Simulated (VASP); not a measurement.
# HfS2: what moves the LDA gap besides the functional

How far does the LDA gap of HfS2 depend on cutoff, mesh and cell? The starting structure is a cell with measured lattice constants from the literature and the atomic positions of a computed structure of the Materials Project. Cell and atoms stay as given unless a step says otherwise.

Method: Kohn-Sham DFT with plane waves and PAW; LDA, in VASP 6.6.1.

## Step 1: The starting structure

It takes space group P-3m1 (No. 164, trigonal). Conventional cell: a = 3.635 Å, b = 3.635 Å, c = 5.837 Å, α = 90.00°, β = 90.00°, γ = 120.00°. Hf has 6 S at 2.51 Å nearest. Nearest to S lie 3 Hf at 2.51 Å. Farther neighbours and most contacts between anions are not listed.

## Step 2: Reference bands

File INCAR:

```
SYSTEM = HfS2
PREC = Accurate
ENCUT = 350
EDIFF = 1E-06
NELM = 100
ISMEAR = 0
SIGMA = 0.03
LREAL = .FALSE.
ALGO = Normal
GGA = CA
NBANDS = 24
LORBIT = 11
LWAVE = .FALSE.
LCHARG = .FALSE.
KPAR = 4
```

File POSCAR:

```
HfS2
1.0
    3.6349998516      0.0000000000      0.0000000000
   -1.8174999258      3.1480022142      0.0000000000
    0.0000000000      0.0000000000      5.8370000000
Hf S
1 2
Direct
    0.0000000000      0.0000000000      0.0000000000
    0.3333333333      0.6666666667      0.2360479500
    0.6666666667      0.3333333333      0.7639520500
```

File KPOINTS:

```
Automatic mesh
0
Gamma
8 8 4
0 0 0
```

File KPOINTS_OPT:

```
Line mode
10
Line-mode
Reciprocal
  0.00000000   0.00000000   0.00000000 GAMMA
  0.50000000   0.00000000   0.00000000 M

  0.50000000   0.00000000   0.00000000 M
  0.33333333   0.33333333   0.00000000 K

  0.33333333   0.33333333   0.00000000 K
  0.00000000   0.00000000   0.00000000 GAMMA

  0.00000000   0.00000000   0.00000000 GAMMA
  0.00000000   0.00000000   0.50000000 A

  0.00000000   0.00000000   0.50000000 A
  0.50000000   0.00000000   0.50000000 L

  0.50000000   0.00000000   0.50000000 L
  0.33333333   0.33333333   0.50000000 H

  0.33333333   0.33333333   0.50000000 H
  0.00000000   0.00000000   0.50000000 A

  0.50000000   0.00000000   0.50000000 L
  0.50000000   0.00000000   0.00000000 M

  0.33333333   0.33333333   0.00000000 K
  0.33333333   0.33333333   0.50000000 H
```

The projector-augmented-wave data sets are Hf_pv and S (LDA family, release 64).

The run is started by

```
$ mpirun -np 4 vasp_std
```

The program printed:

```text
[banner, memory and clock lines left out]
running    4 mpi-ranks, on    1 nodes
 distrk:  each k-point on    1 cores,    4 groups
 distr:  one band on    1 cores,    1 groups

 POSCAR found type information on POSCAR HfS
 POSCAR found :  2 types and       3 ions
 LDA part: xc-table for (Slater(with rela. corr.)+CA(PZ))
 , standard interpolation
 POSCAR, INCAR and KPOINTS ok, starting setup
 FFT: planning ... GRIDC
 FFT: planning ... GRID_SOFT
 FFT: planning ... GRID
 WAVECAR not read
 entering main loop
       N       E                     dE             d eps       ncg     rms          rms(c)
DAV:   1     0.716480145790E+02    0.71648E+02   -0.81321E+03  1680   0.594E+02
DAV:   2    -0.221986522220E+02   -0.93847E+02   -0.89678E+02  2096   0.171E+02
DAV:   3    -0.265680354931E+02   -0.43694E+01   -0.43498E+01  2232   0.318E+01
DAV:   4    -0.266179867390E+02   -0.49951E-01   -0.49945E-01  1992   0.402E+00
DAV:   5    -0.266188840874E+02   -0.89735E-03   -0.89733E-03  2352   0.508E-01    0.533E+01
DAV:   6    -0.249499701981E+02    0.16689E+01   -0.29823E+00  1928   0.732E+00    0.380E+01
DAV:   7    -0.248830142656E+02    0.66956E-01   -0.11607E+00  2136   0.532E+00    0.371E+00
DAV:   8    -0.248242872587E+02    0.58727E-01   -0.24855E-01  1896   0.225E+00    0.144E+00
DAV:   9    -0.248198020012E+02    0.44853E-02   -0.30127E-02  2040   0.842E-01    0.646E-01
DAV:  10    -0.248201457403E+02   -0.34374E-03   -0.46659E-03  1976   0.287E-01    0.349E-01
DAV:  11    -0.248201610312E+02   -0.15291E-04   -0.11724E-04  2136   0.544E-02    0.113E-01
DAV:  12    -0.248201464194E+02    0.14612E-04   -0.36723E-05  2008   0.293E-02    0.183E-02
DAV:  13    -0.248201467795E+02   -0.36010E-06   -0.78999E-06  2128   0.115E-02
   1 F= -.24820147E+02 E0= -.24820147E+02  d E =-.132367E-23
 Start KPOINTS_OPT (optional k-point list driver)
k-point batch [1-35\90]
       N       E                     dE             ncg
DAV:   1    -0.341559227836E+04   -0.16962E+05     1680
DAV:   2    -0.653342714453E+04   -0.31178E+04     2136
DAV:   3    -0.666868331990E+04   -0.13526E+03     2200
DAV:   4    -0.667023803033E+04   -0.15547E+01     1960
DAV:   5    -0.667026583242E+04   -0.27802E-01     2272
DAV:   6    -0.667026649344E+04   -0.66102E-03     2104
DAV:   7    -0.667026651149E+04   -0.18047E-04     2256
DAV:   8    -0.667026651196E+04   -0.46867E-06     1464
[...]
k-point batch [71-90\90]
       N       E                     dE             ncg
DAV:   1     0.569435971454E+04   -0.14796E+05      976
DAV:   2     0.393301059675E+04   -0.17613E+04     1256
DAV:   3     0.385879495509E+04   -0.74216E+02     1272
DAV:   4     0.385795451289E+04   -0.84044E+00     1160
DAV:   5     0.385793996308E+04   -0.14550E-01     1312
DAV:   6     0.385793964069E+04   -0.32239E-03     1208
DAV:   7     0.385793963231E+04   -0.83842E-05     1312
DAV:   8     0.385793963210E+04   -0.20780E-06      824
```

The job ended after 31 s (4 MPI ranks of AMD EPYC 7R43, shared host; peak memory 0.59 GiB).

The logs omit lines about the potential files and the build; timing stands in the text.

Parts of OUTCAR (step 2):

```text
ion  position               nearest neighbor table
   1  0.000  0.000  0.000-   2 2.51   3 2.51   2 2.51   3 2.51   3 2.51   2 2.51
   2  0.333  0.667  0.236-   1 2.51   1 2.51   1 2.51
   3  0.667  0.333  0.764-   1 2.51   1 2.51   1 2.51

  LATTYP: Found a hexagonal cell.
 ALAT       =     3.6349998516
 C/A-ratio  =     1.6057772320

 Subroutine GETGRP returns: Found 12 space group operations
 (whereof 12 operations were pure point group operations)

The static configuration has the point symmetry D_3d.

 Found     35 irreducible k-points:

   k-points           NKPTS =     35   k-points in BZ     NKDIM =     35   number of bands    NBANDS=     24

   dimension x,y,z NGX =    24 NGY =   24 NGZ =   36
   dimension x,y,z NGXF=    48 NGYF=   48 NGZF=   72

   ENCUT  =  350.0 eV  25.72 Ry    5.07 a.u.   5.54  5.54  8.90*2*pi/ulx,y,z

   NELECT =      22.0000    total number of electrons

 k-points in reciprocal lattice and weights: Automatic mesh
   0.00000000  0.00000000  0.00000000       0.004
   0.12500000 -0.00000000  0.00000000       0.023
   0.25000000 -0.00000000  0.00000000       0.023
   0.37500000 -0.00000000  0.00000000       0.023
   0.50000000 -0.00000000  0.00000000       0.012
   0.12500000  0.12500000  0.00000000       0.023
   0.25000000  0.12500000  0.00000000       0.047
   0.37500000  0.12500000  0.00000000       0.047
   0.25000000  0.25000000  0.00000000       0.023
[...]
0.25000000  0.25000000  0.50000000       0.023
   0.37500000  0.25000000  0.50000000       0.023

 average (electrostatic) potential at core
       1 -39.4354       2 -87.7836       3 -87.7836

 E-fermi :   3.4129

 k-point     1 :       0.0000    0.0000    0.0000
  band No.  band energies     occupation
    ...
      7       0.0700      2.00000
      8       0.0700      2.00000
      9       3.0328      2.00000
     10       3.0328      2.00000
     11       3.1643      2.00000
     12       4.9279      0.00000
     13       4.9279      0.00000
     14       5.8033      0.00000
     15       8.6242      0.00000
     16       8.8021      0.00000
    ...

 k-point     2 :       0.1250   -0.0000    0.0000
  band No.  band energies     occupation
    ...
      7      -0.0936      2.00000
      8       0.1794      2.00000
      9       1.9638      2.00000
     10       2.5941      2.00000
     11       3.2069      2.00000
     12       4.9846      0.00000
     13       5.4611      0.00000
     14       6.0735      0.00000
     15       8.1643      0.00000
     16       8.7495      0.00000
    ...

 k-point     3 :       0.2500   -0.0000    0.0000
  band No.  band energies     occupation
    ...
      7      -0.2720      2.00000
      8       0.3943      2.00000
      9       0.4061      2.00000
     10       2.0114      2.00000
     11       2.7740      2.00000
     12       4.7174      0.00000
     13       6.2269      0.00000
     14       6.6108      0.00000
     15       8.5674      0.00000
     16       8.9386      0.00000
    ...

  Total       -0.8855665     -0.8855665      0.5540616      0.0000000      0.0000000     -0.0000000
  in kB      -21.2423541    -21.2423541     13.2904455      0.0000000      0.0000000     -0.0000000
  external PRESSURE =      -9.7314209 kB  Pullay stress =       0.0000000 kB

  energy-cutoff  :      350.00
  volume of cell :       66.79
      direct lattice vectors                 reciprocal lattice vectors
     3.634999852  0.000000000  0.000000000     0.275103175  0.158830892  0.000000000
    -1.817499926  3.148002214  0.000000000     0.000000000  0.317661784  0.000000000
     0.000000000  0.000000000  5.837000000     0.000000000  0.000000000  0.171320884

 POSITION                                       TOTAL-FORCE (eV/Angst)
 -----------------------------------------------------------------------------------
      0.00000      0.00000      0.00000         0.000000      0.000000      0.000000
     -0.00000      2.09867      1.37781         0.000000     -0.000000      0.378500
      1.81750      1.04933      4.45919        -0.000000      0.000000     -0.378500
 -----------------------------------------------------------------------------------
    total drift:                               -0.000000     -0.000000      0.000000

  FREE ENERGIE OF THE ION-ELECTRON SYSTEM (eV)
  ---------------------------------------------------
  free  energy   TOTEN  =       -24.8201467795 eV

  energy  without entropy=      -24.8201467795  energy(sigma->0) =      -24.82014678

 total charge
# of ion       s       p       d       tot
------------------------------------------
    1        0.321   6.559   1.525   8.405
    2        1.339   2.431   0.000   3.770
    3        1.339   2.431   0.000   3.770
--------------------------------------------------
tot          2.999  11.421   1.525  15.944

[... 3 further parts left out ...]
```

Spin-orbit coupling is off here; with elements this heavy it can split and shift levels by tenths of an eV.

The reference gap is 1.017 eV.

## Step 3: Bands with cell and atoms relaxed by LDA

Against step 2 the input has another starting structure. The cell comes from a relaxation at this level, not shown (62.06 Å³).

INCAR is that of step 2.

File POSCAR:

```
HfS2
1.0
    3.5551811527      0.0000000000      0.0000000000
   -1.7775905763      3.0788771932      0.0000000000
    0.0000000000      0.0000000000      5.6699300218
Hf S
1 2
Direct
    0.0000000000      0.0000000000      0.0000000000
    0.3333333333      0.6666666667      0.2545680114
    0.6666666667      0.3333333333      0.7454319886
```

KPOINTS is that of step 2.

KPOINTS_OPT is that of step 2.

The run is started by

```
$ mpirun -np 4 vasp_std
```

The program printed:

```text
[... set-up lines as in an earlier step ...]
 entering main loop
       N       E                     dE             d eps       ncg     rms          rms(c)
DAV:   1     0.693143022150E+02    0.69314E+02   -0.83959E+03  1680   0.602E+02
DAV:   2    -0.225584291725E+02   -0.91873E+02   -0.88086E+02  2112   0.170E+02
DAV:   3    -0.265037655593E+02   -0.39453E+01   -0.39292E+01  2224   0.306E+01
DAV:   4    -0.265451746042E+02   -0.41409E-01   -0.41404E-01  1992   0.375E+00
[...]
DAV:  12    -0.248725367013E+02    0.54503E-04   -0.11600E-04  2000   0.569E-02    0.224E-02
DAV:  13    -0.248725380358E+02   -0.13345E-05   -0.18438E-05  2112   0.191E-02    0.968E-03
DAV:  14    -0.248725380588E+02   -0.23017E-07   -0.52930E-07  1360   0.390E-03
   1 F= -.24872538E+02 E0= -.24872538E+02  d E =-.426300E-21
 Start KPOINTS_OPT (optional k-point list driver)
k-point batch [1-35\90]
       N       E                     dE             ncg
DAV:   1    -0.291542562987E+04   -0.15504E+05     1696
DAV:   2    -0.598778436897E+04   -0.30724E+04     2152
DAV:   3    -0.611601635966E+04   -0.12823E+03     2208
DAV:   4    -0.611735981055E+04   -0.13435E+01     1976
DAV:   5    -0.611738142716E+04   -0.21617E-01     2280
DAV:   6    -0.611738189262E+04   -0.46546E-03     2024
DAV:   7    -0.611738190377E+04   -0.11144E-04     2232
DAV:   8    -0.611738190403E+04   -0.26197E-06     1520
[...]
k-point batch [71-90\90]
       N       E                     dE             ncg
DAV:   1     0.588364440473E+04   -0.15401E+05      976
DAV:   2     0.414512226037E+04   -0.17385E+04     1208
DAV:   3     0.407428042190E+04   -0.70842E+02     1288
DAV:   4     0.407355743021E+04   -0.72299E+00     1088
DAV:   5     0.407354554478E+04   -0.11885E-01     1328
DAV:   6     0.407354530143E+04   -0.24335E-03     1184
DAV:   7     0.407354529558E+04   -0.58499E-05     1336
DAV:   8     0.407354529544E+04   -0.13293E-06      784
```

Elapsed: 34 s, on 4 MPI ranks; peak memory 0.54 GiB.

OUTCAR, selected parts (step 3):

```text
  Total        0.0016817      0.0016817      0.0093576      0.0000000      0.0000000      0.0000000
  in kB        0.0434139      0.0434139      0.2415712      0.0000000      0.0000000      0.0000000
  external PRESSURE =       0.1094663 kB  Pullay stress =       0.0000000 kB

 POSITION                                       TOTAL-FORCE (eV/Angst)
 -----------------------------------------------------------------------------------
      0.00000      0.00000      0.00000        -0.000000      0.000000      0.000000
     -0.00000      2.05258      1.44338        -0.000000      0.000000      0.002942
      1.77759      1.02629      4.22655         0.000000     -0.000000     -0.002942
 -----------------------------------------------------------------------------------
    total drift:                               -0.000000      0.000000     -0.000000

  FREE ENERGIE OF THE ION-ELECTRON SYSTEM (eV)
  ---------------------------------------------------
  free  energy   TOTEN  =       -24.8725380588 eV

  energy  without entropy=      -24.8725380588  energy(sigma->0) =      -24.87253806

[... 1 part as in an earlier step ...]

[... 2 further parts left out ...]
[key lines of the parts left out:]
E-fermi :   4.2665
```

With cell and atoms relaxed by LDA the gap is 0.599 eV, -0.418 eV from the reference.

## Step 4: Bands with no band path

Against step 2 the input has no band path (also changed: NBANDS).

Changes to INCAR since step 3:

```diff
@@ -10,3 +10,3 @@
 GGA = CA
-NBANDS = 24
+NBANDS = 17
 LORBIT = 11
```

File POSCAR:

```
HfS2
1.0
    3.6349998516      0.0000000000      0.0000000000
   -1.8174999258      3.1480022142      0.0000000000
    0.0000000000      0.0000000000      5.8370000000
Hf S
1 2
Direct
    0.0000000000      0.0000000000      0.0000000000
    0.3333333333      0.6666666667      0.2360479500
    0.6666666667      0.3333333333      0.7639520500
```

KPOINTS is that of step 3.

The run is started by

```
$ mpirun -np 4 vasp_std
```

The program printed:

```text
[... set-up lines as in an earlier step ...]
 entering main loop
       N       E                     dE             d eps       ncg     rms          rms(c)
DAV:   1     0.688948675797E+02    0.68895E+02   -0.88970E+03  1214   0.838E+02
DAV:   2    -0.227754823715E+02   -0.91670E+02   -0.89465E+02  1609   0.205E+02
DAV:   3    -0.265741085071E+02   -0.37986E+01   -0.37898E+01  1562   0.385E+01
DAV:   4    -0.266180026269E+02   -0.43894E-01   -0.43874E-01  1650   0.481E+00
[...]
DAV:  11    -0.248201605364E+02   -0.11634E-04   -0.93989E-05  1672   0.652E-02    0.229E-01
DAV:  12    -0.248201462432E+02    0.14293E-04   -0.45817E-05  1388   0.378E-02    0.217E-02
DAV:  13    -0.248201467604E+02   -0.51718E-06   -0.48771E-06  1455   0.125E-02
   1 F= -.24820147E+02 E0= -.24820147E+02  d E =-.117922E-18
```

The job ended after 11 s (4 MPI ranks; peak memory 0.45 GiB).

OUTCAR, selected parts (step 4):

```text
  Total       -0.8845110     -0.8845110      0.5551761      0.0000000      0.0000000      0.0000000
  in kB      -21.2170346    -21.2170346     13.3171776      0.0000000      0.0000000      0.0000000
  external PRESSURE =      -9.7056305 kB  Pullay stress =       0.0000000 kB

 POSITION                                       TOTAL-FORCE (eV/Angst)
 -----------------------------------------------------------------------------------
      0.00000      0.00000      0.00000         0.000000      0.000000      0.000000
     -0.00000      2.09867      1.37781        -0.000000      0.000000      0.378605
      1.81750      1.04933      4.45919         0.000000     -0.000000     -0.378605
 -----------------------------------------------------------------------------------
    total drift:                                0.000000     -0.000000      0.000000

  FREE ENERGIE OF THE ION-ELECTRON SYSTEM (eV)
  ---------------------------------------------------
  free  energy   TOTEN  =       -24.8201467604 eV

  energy  without entropy=      -24.8201467604  energy(sigma->0) =      -24.82014676

[... 1 part as in an earlier step ...]

[... 2 further parts left out ...]
[key lines of the parts left out:]
E-fermi :   3.3862
```

With no band path the gap is 1.021 eV, +0.004 eV from the reference, read on the mesh alone.

## Step 5: Bands with a cutoff of 500 eV

Against step 2 the input has ENCUT = 500.

Changes to INCAR since step 4:

```diff
@@ -2,3 +2,3 @@
 PREC = Accurate
-ENCUT = 350
+ENCUT = 500
 EDIFF = 1E-06
@@ -10,3 +10,3 @@
 GGA = CA
-NBANDS = 17
+NBANDS = 24
 LORBIT = 11
```

POSCAR is that of step 4.

KPOINTS is that of step 4.

KPOINTS_OPT is that of step 3.

The run is started by

```
$ mpirun -np 4 vasp_std
```

The program printed:

```text
[... set-up lines as in an earlier step ...]
 entering main loop
       N       E                     dE             d eps       ncg     rms          rms(c)
DAV:   1     0.824605017404E+02    0.82461E+02   -0.99529E+03  1680   0.783E+02
DAV:   2    -0.215099850575E+02   -0.10397E+03   -0.99339E+02  2136   0.193E+02
DAV:   3    -0.265638110387E+02   -0.50538E+01   -0.50301E+01  2248   0.351E+01
DAV:   4    -0.266210367474E+02   -0.57226E-01   -0.57217E-01  2000   0.438E+00
[...]
DAV:  11    -0.248232373749E+02   -0.15239E-04   -0.13871E-04  2160   0.591E-02    0.114E-01
DAV:  12    -0.248232221570E+02    0.15218E-04   -0.40752E-05  2040   0.312E-02    0.191E-02
DAV:  13    -0.248232224267E+02   -0.26975E-06   -0.87245E-06  2160   0.124E-02
   1 F= -.24823222E+02 E0= -.24823222E+02  d E =-.814351E-22
 Start KPOINTS_OPT (optional k-point list driver)
k-point batch [1-35\90]
       N       E                     dE             ncg
DAV:   1    -0.292078574843E+04   -0.18760E+05     1680
DAV:   2    -0.649728180204E+04   -0.35765E+04     2144
DAV:   3    -0.666877163689E+04   -0.17149E+03     2224
DAV:   4    -0.667077833252E+04   -0.20067E+01     1976
DAV:   5    -0.667081531948E+04   -0.36987E-01     2272
DAV:   6    -0.667081620636E+04   -0.88689E-03     2016
DAV:   7    -0.667081623223E+04   -0.25861E-04     2336
DAV:   8    -0.667081623294E+04   -0.71457E-06     1520
[...]
k-point batch [71-90\90]
       N       E                     dE             ncg
DAV:   1     0.717040097474E+04   -0.17300E+05      960
DAV:   2     0.511747891615E+04   -0.20529E+04     1144
DAV:   3     0.501779050780E+04   -0.99688E+02     1280
DAV:   4     0.501668662582E+04   -0.11039E+01     1112
DAV:   5     0.501666739818E+04   -0.19228E-01     1336
DAV:   6     0.501666697854E+04   -0.41964E-03     1184
DAV:   7     0.501666696672E+04   -0.11821E-04     1360
DAV:   8     0.501666696641E+04   -0.30944E-06      792
```

Run time: 66 s. Hardware: 4 MPI ranks; peak memory 0.77 GiB.

(Part 1 of 2 ends here.)

[Lines on the potential files, build, host, timing and source positions are cut from VASP's logs without a mark.]

[Logs are printed without paths, hosts, clocks, repeated set-up lines and the standing remarks that a program may print on its own settings, such as how far it seeks lower states.]

[Hosts, paths, dates, database ids (printed as entryN), source tags and the programs' standing remarks are cut or masked in the printed files.]
